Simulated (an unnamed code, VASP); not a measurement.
# Cross-check of TaN between VASP and the unnamed code, part 2 of 2

Wanted: the spread between two codes on one cell, functional and k mesh. The cell is taken from a series of runs on this material, whose earlier steps may have relaxed, scaled, displaced or heated it; both programs get it as it stands.

VASP 6.6.1 and the unnamed code.

So far: Set-up; the unnamed code: zone-centre phonons, LDA.

## 3. VASP: zone-centre phonons, LDA

Level of this step: LDA; plane waves and PAW (N, Ta_pv) (VASP).

The same cell, functional (in two slightly different forms), mesh and smearing now go to VASP, with its own data sets.

Lines of VASP's logs that name or quote its potential files are left out.

INCAR reads:

```
SYSTEM = TaN
PREC = Accurate
ENCUT = 600
EDIFF = 1E-08
NELM = 120
ISMEAR = 1
SIGMA = 0.2
LREAL = .FALSE.
ALGO = Normal
GGA = CA
NBANDS = 14
LASPH = .TRUE.
LORBIT = 11
LWAVE = .FALSE.
LCHARG = .FALSE.
ISIF = 2
IBRION = 8
GGA_COMPAT = .FALSE.
KPAR = 2
```

POSCAR reads:

```
TaN
1.0
    0.0000000000      2.2607604517      2.1439088205
    2.2607604517      0.0000000000      2.1439088205
    2.2607604517      2.2607604517      0.0000000000
N Ta
1 1
Direct
    0.0000000000      0.0000000000      0.0000000000
    0.5000000000      0.5000000000      0.5000000000
```

KPOINTS reads:

```
Automatic mesh
0
Gamma
16 16 16
0 0 0
```

The projector-augmented-wave data sets are N and Ta_pv (LDA family, release 64).

The run is started by

```console
$ mpirun -np 2 vasp_std
```

Numbers of over 12 decimals in the logs are rounded to 6 here.

What it wrote:

```text
[banner, memory and clock lines left out]
running    2 mpi-ranks, on    1 nodes
 distrk:  each k-point on    1 cores,    2 groups
 distr:  one band on    1 cores,    1 groups

 POSCAR found type information on POSCAR N Ta
 POSCAR found :  2 types and       2 ions
 LDA part: xc-table for (Slater(with rela. corr.)+CA(PZ))
 , standard interpolation
 POSCAR, INCAR and KPOINTS ok, starting setup
 FFT: planning ... GRIDC
 FFT: planning ... GRID_SOFT
 FFT: planning ... GRID
 WAVECAR not read
 entering main loop
       N       E                     dE             d eps       ncg     rms          rms(c)
DAV:   1     0.937267459266E+02    0.93727E+02   -0.97359E+03  9772   0.134E+03
DAV:   2    -0.238518001339E+02   -0.11758E+03   -0.11079E+03 11956   0.326E+02
DAV:   3    -0.270205047236E+02   -0.31687E+01   -0.31294E+01 11176   0.479E+01
DAV:   4    -0.270372995972E+02   -0.16795E-01   -0.16785E-01 11538   0.368E+00
DAV:   5    -0.270374287198E+02   -0.12912E-03   -0.12912E-03 11142   0.293E-01    0.228E+01
DAV:   6    -0.241913824164E+02    0.28460E+01   -0.70203E+00 10300   0.279E+01    0.943E+00
DAV:   7    -0.240494632460E+02    0.14192E+00   -0.40380E-01 12106   0.585E+00    0.648E+00
DAV:   8    -0.240070919972E+02    0.42371E-01   -0.14952E-01 11338   0.349E+00    0.110E+00
DAV:   9    -0.240036655740E+02    0.34264E-02   -0.98028E-03 11194   0.884E-01    0.270E-01
DAV:  10    -0.240034667308E+02    0.19884E-03   -0.40739E-04 13216   0.241E-01    0.594E-02
DAV:  11    -0.240034587305E+02    0.80003E-05   -0.20073E-05 10600   0.494E-02    0.136E-02
DAV:  12    -0.240034587770E+02   -0.46466E-07   -0.10016E-06 12670   0.986E-03    0.137E-03
DAV:  13    -0.240034587724E+02    0.45870E-08   -0.30322E-08 10900   0.177E-03
   1 F= -.24003459E+02 E0= -.24003508E+02  d E =0.148234E-03
 Linear response reoptimize wavefunctions to high precision
DAV:   1    -0.240034587709E+02    0.14250E-08   -0.31364E-09 11712   0.614E-04
DAV:   2    -0.240034587710E+02   -0.20464E-10   -0.18495E-10  6158   0.132E-04
 Linear response DOF=           4
 Linear response progress:
  Degree of freedom:   1/  4
       N       E                     dE             d eps       ncg     rms          rms(c)
RMM:   1    -0.229620808912E+00   -0.22962E+00    0.15218E-01 37033   0.287E+00
RMM:   2    -0.226535045501E+00    0.30858E-02   -0.40261E-03 29632   0.473E-01    0.139E-01
RMM:   3    -0.227330705172E+00   -0.79566E-03   -0.76862E-04 26819   0.165E-01    0.710E-02
RMM:   4    -0.228534935104E+00   -0.12042E-02   -0.40035E-04 27213   0.116E-01    0.202E-02
RMM:   5    -0.228604886873E+00   -0.69952E-04   -0.17469E-05 31051   0.298E-02    0.225E-03
RMM:   6    -0.228592748783E+00    0.12138E-04   -0.17347E-06 30772   0.647E-03    0.765E-04
RMM:   7    -0.228589048817E+00    0.37000E-05   -0.63527E-08 32004   0.170E-03    0.348E-04
RMM:   8    -0.228589944131E+00   -0.89531E-06   -0.33582E-08 33918   0.555E-04    0.150E-04
RMM:   9    -0.228589756907E+00    0.18722E-06    0.20082E-08 34516   0.189E-04    0.214E-05
RMM:  10    -0.228589565286E+00    0.19162E-06    0.56909E-09 34020   0.632E-05    0.134E-05
RMM:  11    -0.228589558481E+00    0.68048E-08   -0.56717E-10 35743   0.224E-05    0.374E-06
 first order change of Fermi-energy   0.36055E-03
 force on displaced ion       1 direction 1 :  -3.162   0.000   0.000
 Linear response progress:
  Degree of freedom:   2/  4
       N       E                     dE             d eps       ncg     rms          rms(c)
RMM:   1    -0.235321620518E+00   -0.23532E+00    0.14690E-01 20481   0.301E+00
RMM:   2    -0.230893977925E+00    0.44276E-02   -0.44250E-03 16515   0.502E-01    0.169E-01
RMM:   3    -0.231735867684E+00   -0.84189E-03   -0.95060E-04 14782   0.187E-01    0.887E-02
RMM:   4    -0.233092099537E+00   -0.13562E-02   -0.47043E-04 15233   0.128E-01    0.254E-02
RMM:   5    -0.233222155363E+00   -0.13006E-03   -0.22162E-05 17189   0.344E-02    0.306E-03
RMM:   6    -0.233222156174E+00   -0.81067E-09   -0.19039E-06 17079   0.776E-03    0.979E-04
RMM:   7    -0.233214720144E+00    0.74360E-05   -0.20779E-07 17094   0.224E-03    0.417E-04
RMM:   8    -0.233216387296E+00   -0.16672E-05   -0.26863E-08 18629   0.708E-04    0.132E-04
RMM:   9    -0.233216019105E+00    0.36819E-06   -0.41892E-09 18359   0.224E-04    0.260E-05
RMM:  10    -0.233215868945E+00    0.15016E-06   -0.14618E-08 19631   0.735E-05    0.141E-05
RMM:  11    -0.233215837494E+00    0.31451E-07    0.34103E-10 18753   0.217E-05    0.662E-06
RMM:  12    -0.233215873227E+00   -0.35733E-07    0.35137E-09 17609   0.981E-06    0.136E-06
RMM:  13    -0.233215875021E+00   -0.17934E-08    0.21125E-09 13331   0.423E-06    0.456E-07
 first order change of Fermi-energy   0.75454E-04
 force on displaced ion       1 direction 3 :   0.000   0.000 -10.616
 Linear response progress:
  Degree of freedom:   3/  4
       N       E                     dE             d eps       ncg     rms          rms(c)
RMM:   1    -0.137657890111E+00   -0.13766E+00    0.11477E+01 18270   0.239E+01
RMM:   2    -0.166088627419E+00   -0.28431E-01   -0.28676E-02 27580   0.148E+00    0.955E-02
RMM:   3    -0.165532241818E+00    0.55639E-03   -0.19148E-03 31718   0.252E-01    0.454E-02
RMM:   4    -0.165159872786E+00    0.37237E-03   -0.14092E-04 34612   0.750E-02    0.186E-02
RMM:   5    -0.164982610880E+00    0.17726E-03   -0.14244E-05 34469   0.207E-02    0.346E-03
RMM:   6    -0.164986026415E+00   -0.34155E-05   -0.24819E-06 33043   0.741E-03    0.746E-04
RMM:   7    -0.164986996806E+00   -0.97039E-06   -0.10067E-06 36158   0.219E-03    0.333E-04
RMM:   8    -0.164988466882E+00   -0.14701E-05   -0.44651E-07 35526   0.758E-04    0.753E-05
RMM:   9    -0.164989150663E+00   -0.68378E-06   -0.66058E-08 35967   0.301E-04    0.372E-05
RMM:  10    -0.164989520948E+00   -0.37029E-06   -0.15683E-08 32638   0.174E-04    0.585E-06
RMM:  11    -0.164989534803E+00   -0.13855E-07   -0.15463E-09 38514   0.748E-05    0.471E-06
RMM:  12    -0.164989502182E+00    0.32621E-07    0.12452E-08 34129   0.406E-05    0.847E-07
RMM:  13    -0.164989505194E+00   -0.30115E-08    0.13248E-08 32851   0.215E-05    0.618E-07
 first order change of Fermi-energy  -0.17264E-03
 force on displaced ion       2 direction 1 :  -3.159   0.000   0.000
 Linear response progress:
  Degree of freedom:   4/  4
       N       E                     dE             d eps       ncg     rms          rms(c)
RMM:   1    -0.135353036283E+00   -0.13535E+00    0.11591E+01 10316   0.243E+01
RMM:   2    -0.164478398626E+00   -0.29125E-01   -0.28357E-02 15360   0.148E+00    0.129E-01
RMM:   3    -0.163619024703E+00    0.85937E-03   -0.19177E-03 17515   0.270E-01    0.596E-02
RMM:   4    -0.163047866115E+00    0.57116E-03   -0.19517E-04 18496   0.991E-02    0.191E-02
RMM:   5    -0.162876982225E+00    0.17088E-03   -0.16480E-05 19242   0.261E-02    0.609E-03
RMM:   6    -0.162846460117E+00    0.30522E-04   -0.27524E-06 18535   0.874E-03    0.101E-03
RMM:   7    -0.162841410311E+00    0.50498E-05   -0.87355E-07 19258   0.255E-03    0.318E-04
RMM:   8    -0.162843380540E+00   -0.19702E-05    0.55798E-07 20359   0.938E-04    0.911E-05
RMM:   9    -0.162844376010E+00   -0.99547E-06   -0.33109E-08 19179   0.388E-04    0.429E-05
RMM:  10    -0.162844982935E+00   -0.60693E-06   -0.14878E-07 17834   0.251E-04    0.689E-06
RMM:  11    -0.162844886594E+00    0.96341E-07   -0.10735E-07 20451   0.115E-04    0.866E-06
RMM:  12    -0.162844885653E+00    0.94074E-09   -0.83843E-08 19018   0.637E-05    0.124E-06
 first order change of Fermi-energy   0.60208E-04
 force on displaced ion       2 direction 3 :   0.000   0.000 -10.611
 Linear response finished
```

From OUTCAR (step 3):

```text
ion  position               nearest neighbor table
   1  0.000  0.000  0.000-   2 2.14   2 2.14   2 2.26   2 2.26   2 2.26   2 2.26
   2  0.500  0.500  0.500-   1 2.14   1 2.14   1 2.26   1 2.26   1 2.26   1 2.26

  LATTYP: Found a body centered tetragonal cell.
 ALAT       =     3.1971980921
 C/A-ratio  =     1.3411172901

 Subroutine GETGRP returns: Found 16 space group operations
 (whereof 16 operations were pure point group operations)

The static configuration has the point symmetry D_4h.

 Found    349 irreducible k-points:

   k-points           NKPTS =    349   k-points in BZ     NKDIM =    349   number of bands    NBANDS=     14

   dimension x,y,z NGX =    28 NGY =   28 NGZ =   28
   dimension x,y,z NGXF=    56 NGYF=   56 NGZF=   56

   ENCUT  =  600.0 eV  44.10 Ry    6.64 a.u.   6.22  6.22  6.39*2*pi/ulx,y,z

   NELECT =      16.0000    total number of electrons

 k-points in reciprocal lattice and weights: Automatic mesh
   0.00000000  0.00000000  0.00000000       0.000
   0.06250000 -0.00000000  0.00000000       0.002
   0.12500000 -0.00000000  0.00000000       0.002
   0.18750000 -0.00000000  0.00000000       0.002
   0.25000000 -0.00000000  0.00000000       0.002
   0.31250000 -0.00000000  0.00000000       0.002
   0.37500000 -0.00000000  0.00000000       0.002
   0.43750000  0.00000000  0.00000000       0.002
   0.50000000 -0.00000000  0.00000000       0.001
[...]
-0.31250000  0.18750000  0.50000000       0.001
  -0.25000000  0.25000000  0.50000000       0.000

 average (electrostatic) potential at core
       1 -61.2729       2 -35.6546

  Total       -3.6691843     -3.6691843      0.2890399      0.0000000     -0.0000000      0.0000000
  in kB     -268.2468980   -268.2468980     21.1311453      0.0000000     -0.0000000      0.0000000
  external PRESSURE =    -171.7875502 kB  Pullay stress =       0.0000000 kB

  energy-cutoff  :      600.00
  volume of cell :       21.92
      direct lattice vectors                 reciprocal lattice vectors
     0.000000000  2.260760452  2.143908821    -0.221164520  0.221164520  0.233218873
     2.260760452  0.000000000  2.143908821     0.221164520 -0.221164520  0.233218873
     2.260760452  2.260760452  0.000000000     0.221164520  0.221164520 -0.233218873

 POSITION                                       TOTAL-FORCE (eV/Angst)
 -----------------------------------------------------------------------------------
      0.00000      0.00000      0.00000         0.000000     -0.000000      0.000000
      2.26076      2.26076      2.14391        -0.000000      0.000000      0.000000
 -----------------------------------------------------------------------------------
    total drift:                                0.000000      0.000000      0.000000

 Eigenvectors and eigenvalues of the dynamical matrix
 ----------------------------------------------------

   1 f  =   14.129740 THz    88.779776 2PiTHz  471.317402 cm-1    58.435884 meV
             X         Y         Z           dx          dy          dz
      0.000000  0.000000  0.000000     0.000000    0.000000    0.963439
      2.260760  2.260760  2.143909     0.000000    0.000000   -0.267928

   2 f  =    7.710767 THz    48.448176 2PiTHz  257.203491 cm-1    31.889154 meV
             X         Y         Z           dx          dy          dz
      0.000000  0.000000  0.000000     0.963446    0.000000    0.000000
      2.260760  2.260760  2.143909    -0.267901    0.000000    0.000000

   3 f  =    7.710767 THz    48.448176 2PiTHz  257.203491 cm-1    31.889154 meV
             X         Y         Z           dx          dy          dz
      0.000000  0.000000  0.000000     0.000000    0.963446    0.000000
      2.260760  2.260760  2.143909     0.000000   -0.267901    0.000000

   4 f/i=    0.000716 THz     0.004498 2PiTHz    0.023881 cm-1     0.002961 meV
             X         Y         Z           dx          dy          dz
      0.000000  0.000000  0.000000     0.000000   -0.267901    0.000000
      2.260760  2.260760  2.143909     0.000000   -0.963446    0.000000

   5 f/i=    0.000716 THz     0.004498 2PiTHz    0.023881 cm-1     0.002961 meV
             X         Y         Z           dx          dy          dz
      0.000000  0.000000  0.000000    -0.267901    0.000000    0.000000
      2.260760  2.260760  2.143909    -0.963446    0.000000    0.000000

   6 f/i=    0.000906 THz     0.005692 2PiTHz    0.030218 cm-1     0.003747 meV
             X         Y         Z           dx          dy          dz
      0.000000  0.000000  0.000000     0.000000    0.000000   -0.267928
      2.260760  2.260760  2.143909     0.000000    0.000000   -0.963439

 ELASTIC MODULI CONTR FROM IONIC RELAXATION (kBar)
 Direction    XX          YY          ZZ          XY          YZ          ZX
 --------------------------------------------------------------------------------
 XX           0.0000      0.0000      0.0000      0.0000      0.0000      0.0000
 YY           0.0000      0.0000      0.0000      0.0000      0.0000      0.0000
 ZZ           0.0000      0.0000      0.0000      0.0000      0.0000      0.0000
 XY           0.0000      0.0000      0.0000      0.0000      0.0000      0.0000
 YZ           0.0000      0.0000      0.0000      0.0000      0.0000      0.0000
 ZX           0.0000      0.0000      0.0000      0.0000      0.0000      0.0000
 --------------------------------------------------------------------------------
```

## 4. Side by side

Known differences besides the potentials themselves: the two LDA forms differ slightly; the data sets hold 18 valence electrons in the unnamed code (on its PAW soft_1 files) and 16 in VASP; the cutoff is 420 eV in the unnamed code and 600 eV in VASP; VASP's log shows a relativistic correction to its local exchange, the unnamed code's none. Total energies have different zeros and are not compared.

Compared:

```csv
quantity,unnamed code,VASP,difference
optical mode 1 to 2 (cm⁻¹),253.8,257.2,-1.32 %
optical mode 3 (cm⁻¹),466.9,471.3,-0.93 %
```

Modes are paired by rising frequency, not by their patterns, so a pair may set unlike modes beside each other; they are those without the splitting of longitudinal modes.

## 5. Outcome

```yaml
r_m_s_difference_of_the_optical_zone_centre_modes_each_program_s_sorted_by_frequency_zone_centre_phonons_lda: 3.8 cm⁻¹
difference_in_optical_mode_1_to_2_zone_centre_phonons_lda: -1.3 %
```

What this shows: The r.m.s. difference of the optical zone-centre modes, each program's sorted by frequency is 3.8 cm⁻¹ (zone-centre phonons, LDA). The data sets hold unlike numbers of valence electrons (18 in the unnamed code and 16 in VASP), so part of the differences may come from the potentials. Among the rows given in per cent, the largest difference of the zone-centre phonons, LDA pair is in optical mode 1 to 2, -1.3 %. Such differences can come from data sets, numerical settings and the points named under the comparisons, not from the functional's error against experiment.

[Lines on the potential files, build, host, timing and source positions are cut from VASP's logs without a mark.]

[Logs are printed without paths, hosts, clocks, repeated set-up lines and the standing remarks that a program may print on its own settings, such as how far it seeks lower states.]

[Hosts, paths, dates, database ids (printed as entryN), source tags and the programs' standing remarks are cut or masked in the printed files.]

[VASP runs that did not converge can be left out without a line of their own.]
